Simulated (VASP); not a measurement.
# Driving VASP from ASE on ZrO2

Aim: repeat a VASP run on ZrO2 through ASE, from several structure formats, and find the equilibrium volume by several routes. All runs use r2SCAN. Left out of this account: 1 further run (self-consistent run: it stopped with no message). The start is a cell from a database of measured crystal structures.

Program: VASP 6.6.1. Level of theory: r2SCAN; plane waves and PAW (Zr_sv, O). Results are calculated unless marked as measured.

Most raw output is cut from this account.

## (1) The starting structure

Symmetry: P4_2/nmc, No. 137, tetragonal system. Conventional cell: a = 3.596 Å, b = 3.596 Å, c = 5.177 Å, α = 90.00°, β = 90.00°, γ = 90.00°. Nearest to Zr lie 8 O at 2.08 to 2.37 Å. Nearest to O lie 4 Zr at 2.08 to 2.37 Å. Farther neighbours and most contacts between anions are not listed.

## (2) Reference run

A single point writes out density, ELF and potential. r2SCAN adds the kinetic-energy density, costs more than a GGA and is run with LASPH.

Contents of INCAR:

```
SYSTEM = ZrO2
PREC = Accurate
ENCUT = 520
EDIFF = 1E-06
NELM = 100
ISMEAR = -1
SIGMA = 0.05
LREAL = .FALSE.
ALGO = Normal
METAGGA = R2SCAN
LASPH = .TRUE.
NBANDS = 30
LORBIT = 11
LWAVE = .FALSE.
LCHARG = .TRUE.
ISIF = 2
LELF = .TRUE.
LVHAR = .TRUE.
```

Contents of POSCAR:

```
ZrO2
1.0
    3.5961000000      0.0000000000      0.0000000000
    0.0000000000      3.5961000000      0.0000000000
    0.0000000000      0.0000000000      5.1770000000
Zr O
2 4
Direct
    0.0000000000      0.0000000000      0.0000000000
    0.5000000000      0.5000000000      0.5000000000
    0.0000000000      0.5000000000      0.2030000000
    0.0000000000      0.5000000000      0.7030000000
    0.5000000000      0.0000000000      0.2970000000
    0.5000000000      0.0000000000      0.7970000000
```

Contents of KPOINTS:

```
Automatic mesh
0
Gamma
7 7 5
0 0 0
```

Potentials, in the order of the species: Zr_sv and O (PBE family, release 64).

Launch:

```sh
mpirun -np 4 vasp_std
```

The job ended after 2.7 min (4 MPI ranks of AMD EPYC 7R43, shared host; peak memory 0.44 GiB).

The gap is read on the k-mesh alone, so it is an upper bound where the band edges lie off the mesh. The PAW data sets were made with PBE, which is usual practice but a small mismatch for other functionals.

This step gave:

```
SCF cycles                     : 15
electrons                      : 48
bands                          : 32
irreducible k-points           : 30
symmetry operations            : 16
free energy (TOTEN)            : -91.8744 eV
Fermi energy                   : 7.326 eV
pressure                       : 1.894 GPa
metallic                       : no
valence top at k               : 0.2857, 0.1429, 0
conduction bottom at k         : 0, 0, 0
least direct gap at k          : 0, 0, 0
gap on the k-mesh              : 4.547 eV
least direct gap on the k-mesh : 4.663 eV
```

Electrostatic potential energy in the ac plane at fractional y = 0.000, with atoms of Zr and O within 0.2 Å of it. With pseudopotentials it is smooth inside the atoms' cores, unlike the true potential.

Ten even steps from '0' (-65 eV) to '9' (4 eV), each cell a mean:
```
00147999997300
01258866788520
33578622368753
67888422258887
89998522269999
99999854589999
99999998999999
99999999999999
99999999999999
99999999999999
99999999999999
99999866799999
99999622379999
99998422259999
89998522269999
77899854589987
44689998999764
01368999998531
00147999997310
00037999996300
```
Columns run along a (3.6 Å; values clipped at the 3rd and 97th percentile), rows up along c (5.2 Å). Atoms in or near the plane, at fractional coordinates: Zr at (0.00, 0.00), O at (0.50, 0.30), O at (0.50, 0.80).

Valence density in the ac plane at fractional y = 0.000, with atoms of Zr and O within 0.2 Å of it. It is the smooth field of the valence electrons, not physical close to the nuclei.

Values in e/Å³, 20 rows by 14 columns, each cell a mean:
```
5.2 4.5 2.9 1.3 0.6 0.6 0.7 0.8 0.7 0.5 0.7 1.6 3.2 4.7
3.7 3.0 1.9 0.9 0.8 1.2 2.0 2.4 1.9 1.1 0.7 1.1 2.1 3.2
1.7 1.4 0.9 0.6 1.1 2.4 4.5 5.5 4.1 2.0 0.9 0.7 1.0 1.5
0.5 0.4 0.3 0.5 1.2 3.3 6.4 7.7 5.8 2.8 0.9 0.4 0.3 0.4
0.1 0.1 0.2 0.4 1.0 2.7 5.4 6.6 4.8 2.3 0.8 0.3 0.2 0.1
0.1 0.1 0.1 0.2 0.6 1.5 2.8 3.5 2.5 1.2 0.5 0.2 0.1 0.1
0.0 0.0 0.1 0.1 0.3 0.6 1.0 1.2 0.9 0.5 0.2 0.1 0.1 0.0
0.0 0.0 0.0 0.1 0.1 0.2 0.3 0.4 0.3 0.2 0.1 0.1 0.0 0.0
0.0 0.0 0.0 0.1 0.1 0.1 0.2 0.2 0.2 0.1 0.1 0.1 0.0 0.0
0.0 0.0 0.0 0.1 0.1 0.2 0.2 0.3 0.2 0.2 0.1 0.1 0.0 0.0
0.0 0.0 0.1 0.1 0.2 0.5 0.7 0.8 0.7 0.4 0.2 0.1 0.0 0.0
0.0 0.0 0.1 0.2 0.5 1.1 2.0 2.4 1.8 0.9 0.4 0.1 0.1 0.0
0.0 0.1 0.1 0.3 0.8 2.2 4.4 5.5 4.0 1.8 0.6 0.2 0.1 0.1
0.1 0.1 0.1 0.4 1.1 3.2 6.3 7.7 5.7 2.6 0.8 0.3 0.1 0.1
0.1 0.1 0.2 0.4 1.0 2.7 5.3 6.6 4.8 2.3 0.8 0.3 0.2 0.1
0.3 0.3 0.3 0.3 0.7 1.5 2.8 3.5 2.6 1.3 0.5 0.3 0.3 0.3
1.3 1.0 0.7 0.4 0.4 0.7 1.0 1.2 0.9 0.6 0.4 0.4 0.7 1.1
3.3 2.8 1.7 0.7 0.3 0.3 0.3 0.4 0.3 0.3 0.4 0.9 2.0 3.0
5.0 4.4 2.9 1.2 0.4 0.2 0.2 0.2 0.2 0.2 0.5 1.5 3.2 4.6
5.5 5.0 3.4 1.4 0.4 0.3 0.3 0.3 0.3 0.3 0.6 1.8 3.8 5.2
```
Columns run along a (3.6 Å), rows up along c (5.2 Å). Atoms in or near the plane, at fractional coordinates: Zr at (0.00, 0.00), O at (0.50, 0.30), O at (0.50, 0.80).

ELF in the ac plane at fractional y = 0.000, with atoms of Zr and O within 0.2 Å of it. It is the smooth field of the valence electrons, not physical close to the nuclei.

Values, 20 rows by 14 columns, each cell a mean:
```
0.74 0.78 0.77 0.48 0.23 0.44 0.66 0.70 0.63 0.38 0.24 0.58 0.78 0.77
0.81 0.79 0.64 0.33 0.40 0.72 0.80 0.80 0.80 0.68 0.33 0.39 0.68 0.80
0.73 0.63 0.37 0.26 0.62 0.81 0.74 0.64 0.76 0.81 0.52 0.24 0.42 0.66
0.29 0.20 0.12 0.35 0.76 0.80 0.58 0.39 0.63 0.81 0.69 0.26 0.13 0.22
0.04 0.04 0.10 0.44 0.77 0.80 0.67 0.56 0.71 0.81 0.71 0.33 0.08 0.04
0.02 0.03 0.10 0.39 0.70 0.80 0.80 0.79 0.81 0.80 0.64 0.30 0.08 0.03
0.02 0.03 0.07 0.24 0.51 0.69 0.77 0.79 0.76 0.66 0.45 0.18 0.06 0.02
0.02 0.02 0.04 0.09 0.20 0.31 0.39 0.42 0.38 0.29 0.17 0.07 0.03 0.02
0.01 0.02 0.02 0.04 0.07 0.09 0.11 0.11 0.10 0.08 0.06 0.04 0.02 0.02
0.01 0.02 0.03 0.08 0.14 0.20 0.24 0.25 0.23 0.19 0.12 0.06 0.03 0.02
0.01 0.03 0.10 0.28 0.49 0.61 0.68 0.70 0.67 0.59 0.44 0.23 0.08 0.02
0.02 0.05 0.18 0.47 0.69 0.78 0.80 0.80 0.80 0.77 0.64 0.40 0.15 0.04
0.02 0.06 0.24 0.56 0.76 0.80 0.72 0.64 0.74 0.81 0.73 0.49 0.19 0.05
0.02 0.05 0.21 0.58 0.79 0.78 0.57 0.39 0.62 0.80 0.76 0.49 0.17 0.04
0.03 0.04 0.12 0.47 0.78 0.81 0.68 0.56 0.71 0.82 0.73 0.37 0.10 0.04
0.21 0.16 0.10 0.25 0.64 0.82 0.81 0.79 0.82 0.81 0.56 0.18 0.11 0.17
0.65 0.58 0.37 0.16 0.33 0.64 0.77 0.79 0.76 0.59 0.25 0.19 0.42 0.60
0.82 0.82 0.74 0.38 0.12 0.23 0.38 0.42 0.36 0.20 0.15 0.49 0.77 0.82
0.76 0.81 0.82 0.59 0.15 0.07 0.10 0.11 0.10 0.07 0.23 0.68 0.83 0.80
0.67 0.76 0.81 0.61 0.18 0.12 0.21 0.25 0.19 0.11 0.26 0.70 0.81 0.74
```
Columns run along a (3.6 Å), rows up along c (5.2 Å). Atoms in or near the plane, at fractional coordinates: Zr at (0.00, 0.00), O at (0.50, 0.30), O at (0.50, 0.80).

The pressure is 1.89 GPa and the largest force 0.042 eV/Å, so the cell is not at a minimum at these settings.

## (3) A single point (r2SCAN, through ASE)

The single point through ASE, with the structure read from an extended xyz file.

Contents of run.py:

```python
import numpy as np
from ase.calculators.vasp import Vasp
from ase.io import read
from ase.dft.bandgap import bandgap

atoms = read('ZrO2.xyz')

calc = Vasp(
    xc='r2scan',
    pp='PBE',
    prec='Accurate',
    encut=520,
    ediff=1e-06,
    nelm=100,
    ismear=-1,
    sigma=0.05,
    lreal=False,
    algo='Normal',
    lasph=True,
    nbands=30,
    lorbit=11,
    lwave=False,
    lcharg=False,
    kpar=4,
    isif=2,
    pp_version='64',
    setups={'Zr': '_sv', 'O': ''},
    kpts=(7, 7, 5),
    gamma=True,
    txt='vasp.out',
)
atoms.calc = calc

print("energy (eV):", round(atoms.get_potential_energy(), 6))
print("Fermi level (eV):", round(calc.get_fermi_level(), 4))
print("forces (eV/A):")
print(np.round(atoms.get_forces(), 4))
print("stress (GPa, Voigt, tension positive):", np.round(atoms.get_stress() * 160.21766, 3))
gap, p1, p2 = bandgap(calc, direct=False)
print("gap on the mesh (eV):", round(gap, 4))
```

Contents of ZrO2.xyz:

```xyz
6
Lattice="3.5961000000 0.0000000000 0.0000000000 0.0000000000 3.5961000000 0.0000000000 0.0000000000 0.0000000000 5.1770000000" Properties=species:S:1:pos:R:3 pbc="T T T"
Zr     0.0000000000      0.0000000000      0.0000000000
Zr     1.7980500000      1.7980500000      2.5885000000
O      0.0000000000      1.7980500000      1.0509310000
O      0.0000000000      1.7980500000      3.6394310000
O      1.7980500000      0.0000000000      1.5375690000
O      1.7980500000      0.0000000000      4.1260690000
```

Launch:

```sh
export ASE_VASP_COMMAND="mpirun -np 4 vasp_std"
python run.py
```

Run time: 2.5 min. Hardware: 4 MPI ranks; peak memory 0.67 GiB.

Numbers from this step:

| Property | Result |
| --- | --- |
| bands | 30 |
| Fermi energy | 7.316 eV |
| pressure | 1.898 GPa |
| least direct gap on the k-mesh | 4.664 eV |

The energy equals that of the run typed by hand within 0.01 meV an atom.

## (4) Self-consistent run (r2SCAN, through ASE)

The single point through ASE, with the structure read from a CIF with its space group.

run.py, as its differences from that of step 3:

```diff
@@ -5,3 +5,3 @@
 
-atoms = read('ZrO2.xyz')
+atoms = read('ZrO2.cif')
```

Contents of ZrO2.cif:

```cif
data_ZrO2
_cell_length_a 3.59610000
_cell_length_b 3.59610000
_cell_length_c 5.17700000
_cell_angle_alpha 90.00000000
_cell_angle_beta 90.00000000
_cell_angle_gamma 90.00000000
_space_group_name_H-M_alt 'P4_2/nmc'
_space_group_name_Hall 'P 4n 2n -1n'
_space_group_IT_number 137
loop_
_space_group_symop_operation_xyz
'x,y,z'
'-y+1/2,x+1/2,z+1/2'
'-x,-y,z'
'y+1/2,-x+1/2,z+1/2'
'x+1/2,-y+1/2,-z+1/2'
'-y,-x,-z'
'-x+1/2,y+1/2,-z+1/2'
'y,x,-z'
'-x+1/2,-y+1/2,-z+1/2'
'y,-x,-z'
'x+1/2,y+1/2,-z+1/2'
'-y,x,-z'
'-x,y,z'
'y+1/2,x+1/2,z+1/2'
'x,-y,z'
'-y+1/2,-x+1/2,z+1/2'
loop_
_atom_site_label
_atom_site_type_symbol
_atom_site_symmetry_multiplicity
_atom_site_Wyckoff_symbol
_atom_site_fract_x
_atom_site_fract_y
_atom_site_fract_z
_atom_site_occupancy
Zr1 Zr 2 a 0.0000000000 0.0000000000 0.0000000000 1
O1 O 4 d 0.0000000000 0.5000000000 0.2030000000 1
```

It took 2.4 min on 4 MPI ranks; peak memory 0.67 GiB; 9.2 min of CPU time.

The energy equals that of the run typed by hand within 0.01 meV an atom.

## (5) Full relaxation (r2SCAN, through ASE)

The start need not lie at this functional's minimum. ISIF = 3 frees volume, shape and positions, and EDIFFG sets the threshold on forces and stress at which the search stops.

run.py, as its differences from that of step 4:

```diff
@@ -3,3 +3,2 @@
 from ase.io import read
-from ase.dft.bandgap import bandgap
 
@@ -24,3 +23,6 @@
     kpar=4,
-    isif=2,
+    ibrion=2,
+    nsw=60,
+    isif=3,
+    ediffg=-0.01,
     pp_version='64',
@@ -38,3 +40,5 @@
 print("stress (GPa, Voigt, tension positive):", np.round(atoms.get_stress() * 160.21766, 3))
-gap, p1, p2 = bandgap(calc, direct=False)
-print("gap on the mesh (eV):", round(gap, 4))
+print("cell (A, degrees):", np.round(atoms.cell.cellpar(), 4))
+print("volume (A^3):", round(atoms.get_volume(), 4))
+print("positions:")
+print(np.round(atoms.get_scaled_positions(), 5))
```

Contents of ZrO2.cif:

```cif
data_ZrO2
_cell_length_a 3.59610000
_cell_length_b 3.59610000
_cell_length_c 5.17700000
_cell_angle_alpha 90.00000000
_cell_angle_beta 90.00000000
_cell_angle_gamma 90.00000000
_space_group_name_H-M_alt 'P1'
_space_group_name_Hall 'P 1'
_space_group_IT_number 1
loop_
_space_group_symop_operation_xyz
'x,y,z'
loop_
_atom_site_label
_atom_site_type_symbol
_atom_site_symmetry_multiplicity
_atom_site_Wyckoff_symbol
_atom_site_fract_x
_atom_site_fract_y
_atom_site_fract_z
_atom_site_occupancy
Zr1 Zr 1 a 0.0000000000 0.0000000000 0.0000000000 1
Zr2 Zr 1 a 0.5000000000 0.5000000000 0.5000000000 1
O1 O 1 a 0.0000000000 0.5000000000 0.2030000000 1
O2 O 1 a 0.0000000000 0.5000000000 0.7030000000 1
O3 O 1 a 0.5000000000 0.0000000000 0.2970000000 1
O4 O 1 a 0.5000000000 0.0000000000 0.7970000000 1
```

It took 15 min on 4 MPI ranks; peak memory 0.71 GiB; 58 min of CPU time.

The run keeps the 16 symmetry operations of its start, so it cannot find a distortion of lower symmetry.

The steps of the relaxation:

```csv
step,energy less that of the first step (eV),largest force (eV/Å),pressure (GPa),volume (Å³)
1,0.0000,0.0416,1.90,66.95
2,0.0022,0.1349,-2.72,68.24
3,-0.0036,0.0828,-0.17,67.51
4,-0.0050,0.0786,-0.09,67.55
5,-0.0060,0.0593,0.22,67.65
6,-0.0062,0.0644,0.13,67.62
7,-0.0071,0.0496,0.12,67.67
8,-0.0083,0.0258,0.04,67.77
9,-0.0082,0.0282,-0.08,67.97
10,-0.0086,0.0001,-0.03,67.87
11,-0.0086,0.0028,-0.01,67.87
```

| conventional cell, symmetrised | before | after | change |
| --- | --- | --- | --- |
| a (Å) | 3.596 | 3.603 | +0.2 % |
| b (Å) | 3.596 | 3.603 | +0.2 % |
| c (Å) | 5.177 | 5.229 | +1.0 % |
| volume (Å³/atom) | 11.16 | 11.31 | +1.4 % |

The atoms that moved most (Å, as changes of fractional coordinates times the final cell):

| atom | dx | dy | dz | length |
| --- | --- | --- | --- | --- |
| O3 | 0.000 | 0.000 | -0.029 | 0.029 |
| O5 | 0.000 | 0.000 | 0.029 | 0.029 |
| O6 | 0.000 | 0.000 | 0.029 | 0.029 |
| O4 | 0.000 | 0.000 | -0.029 | 0.029 |

Final coordinates:

```
Zr O
1.0
     3.60296    0.00000    0.00000
     0.00000    3.60296    0.00000
     0.00000    0.00000    5.22860
Zr O
2 4
Direct
  0.00000 0.00000 0.00000
  0.50000 0.50000 0.50000
  0.00000 0.50000 0.19746
  0.00000 0.50000 0.69746
  0.50000 0.00000 0.30254
  0.50000 0.00000 0.80254
```

Numbers from this step:

```yaml
free_energy_toten: -91.8831 eV
fermi_energy: 7.095 eV
pressure: -0.009287 GPa
scf_cycles_over_all_ionic_steps: 76
gap_on_the_k_mesh: 4.588 eV
least_direct_gap_on_the_k_mesh: 4.682 eV
```

It ends with a largest force of 0.003 eV/Å and a pressure of -0.01 GPa.

## (6) Equation of state by an ASE loop (r2SCAN)

An ASE loop scales the volume and fits the energies, which gives the bulk modulus from energies alone.

Contents of run.py:

```python
import numpy as np
from ase.calculators.vasp import Vasp
from ase.io import read
from ase.eos import EquationOfState
from ase.units import GPa

atoms = read('ZrO2.cif')

calc = Vasp(
    xc='r2scan',
    pp='PBE',
    prec='Accurate',
    encut=520,
    ediff=1e-06,
    nelm=100,
    ismear=-1,
    sigma=0.05,
    lreal=False,
    algo='Normal',
    lasph=True,
    nbands=30,
    lorbit=11,
    lwave=False,
    lcharg=False,
    kpar=4,
    isif=2,
    pp_version='64',
    setups={'Zr': '_sv', 'O': ''},
    kpts=(7, 7, 5),
    gamma=True,
    txt='vasp.out',
)
atoms.calc = calc

cell, volumes, energies = atoms.get_cell(), [], []
for x in [0.94, 0.96, 0.98, 1.0, 1.02, 1.04, 1.06]:
    atoms.set_cell(cell * x ** (1 / 3), scale_atoms=True)
    volumes.append(atoms.get_volume())
    energies.append(atoms.get_potential_energy())
    print(f"{x:.2f}  V = {volumes[-1]:.4f} A^3  E = {energies[-1]:.6f} eV")
v0, e0, b0 = EquationOfState(volumes, energies, eos="birchmurnaghan").fit()
print(f"V0 = {v0:.4f} A^3  E0 = {e0:.6f} eV  B0 = {b0 / GPa:.2f} GPa")
```

ZrO2.cif is that of step 5.

Wall time 17 min (4 MPI ranks); peak memory 0.68 GiB.

Numbers from this step:

```
bulk modulus                  : 250.1 GPa
equilibrium volume of the fit : 11.25 Å³/atom
```

The fitted volume lies -0.53 % from the relaxed one.

## (7) BFGS in ASE (r2SCAN)

Here ASE drives the relaxation and calls VASP for forces and stress at each step.

Contents of run.py:

```python
import numpy as np
from ase.calculators.vasp import Vasp
from ase import Atoms
from ase.optimize import BFGS
from ase.filters import FrechetCellFilter

atoms = Atoms(['Zr', 'Zr', 'O', 'O', 'O', 'O'],
              cell=[[3.5961, 0.0, 0.0], [0.0, 3.5961, 0.0], [0.0, 0.0, 5.177]],
              scaled_positions=[[0.0, 0.0, 0.0], [0.5, 0.5, 0.5], [0.0, 0.5, 0.203], [0.0, 0.5, 0.703], [0.5, 0.0, 0.297], [0.5, 0.0, 0.797]],
              pbc=True)

calc = Vasp(
    xc='r2scan',
    pp='PBE',
    prec='Accurate',
    encut=520,
    ediff=1e-06,
    nelm=100,
    ismear=-1,
    sigma=0.05,
    lreal=False,
    algo='Normal',
    lasph=True,
    nbands=30,
    lorbit=11,
    lwave=False,
    lcharg=False,
    kpar=4,
    isif=2,
    pp_version='64',
    setups={'Zr': '_sv', 'O': ''},
    kpts=(7, 7, 5),
    gamma=True,
    txt='vasp.out',
)
atoms.calc = calc

BFGS(FrechetCellFilter(atoms)).run(fmax=0.02, steps=30)
print("cell (A, degrees):", np.round(atoms.cell.cellpar(), 4))
print("volume (A^3):", round(atoms.get_volume(), 4))
print("energy (eV):", round(atoms.get_potential_energy(), 6))
print("Fermi level (eV):", round(calc.get_fermi_level(), 4))
print("forces (eV/A):")
print(np.round(atoms.get_forces(), 4))
print("stress (GPa, Voigt, tension positive):", np.round(atoms.get_stress() * 160.21766, 3))
```

Run time: 20 min. Hardware: 4 MPI ranks; peak memory 0.67 GiB; 78 min of CPU time.

This step gave:

* optimizer steps: 8
* volume after bfgs: 11.30 Å³/atom

## (8) The runs together

```
                                                run  atoms   mesh  energy (eV/atom)  pressure (GPa)
                                      INCAR by hand      6  7×7×5         -15.31240           1.894
      ASE, structure read from an extended xyz file      6  7×7×5         -15.31240           1.898
ASE, structure read from a CIF with its space group      6  7×7×5         -15.31240           1.898
```

## (9) What came out

```yaml
energy_incar_by_hand: -15.31240 eV/atom
energy_ase_structure_read_from_an_extended_xyz_file: -15.31240 eV/atom
energy_ase_structure_read_from_a_cif_with_its_space_group: -15.31240 eV/atom
volume_from_vasp_s_own_relaxation: 11.31 Å³/atom
volume_from_the_fit_of_the_ase_volume_loop: 11.25 Å³/atom
volume_from_bfgs_in_ase: 11.30 Å³/atom
```

In words: With the structure read from an extended xyz file, ASE's run reproduces the energy of the run typed by hand. With the structure read from a CIF with its space group, ASE's run reproduces the energy of the run typed by hand. The routes to the equilibrium volume agree within 0.53 %. VASP's relaxation keeps the plane waves of its start, while ASE starts VASP afresh at each cell, and a loop at fixed shape can't relax anything but the volume.

[Lines on the potential files, build, host, timing and source positions are cut from VASP's logs without a mark.]

[Logs are printed without paths, hosts, clocks, repeated set-up lines and the standing remarks that a program may print on its own settings, such as how far it seeks lower states.]

[Hosts, paths, dates, database ids (printed as entryN), source tags and the programs' standing remarks are cut or masked in the printed files.]

[A measured line is paired with the nearest computed mode of its activity, which favours agreement.]

[In band tables of VASP the shares of atoms and orbitals are scaled to a sum of 1 inside the atoms' spheres.]
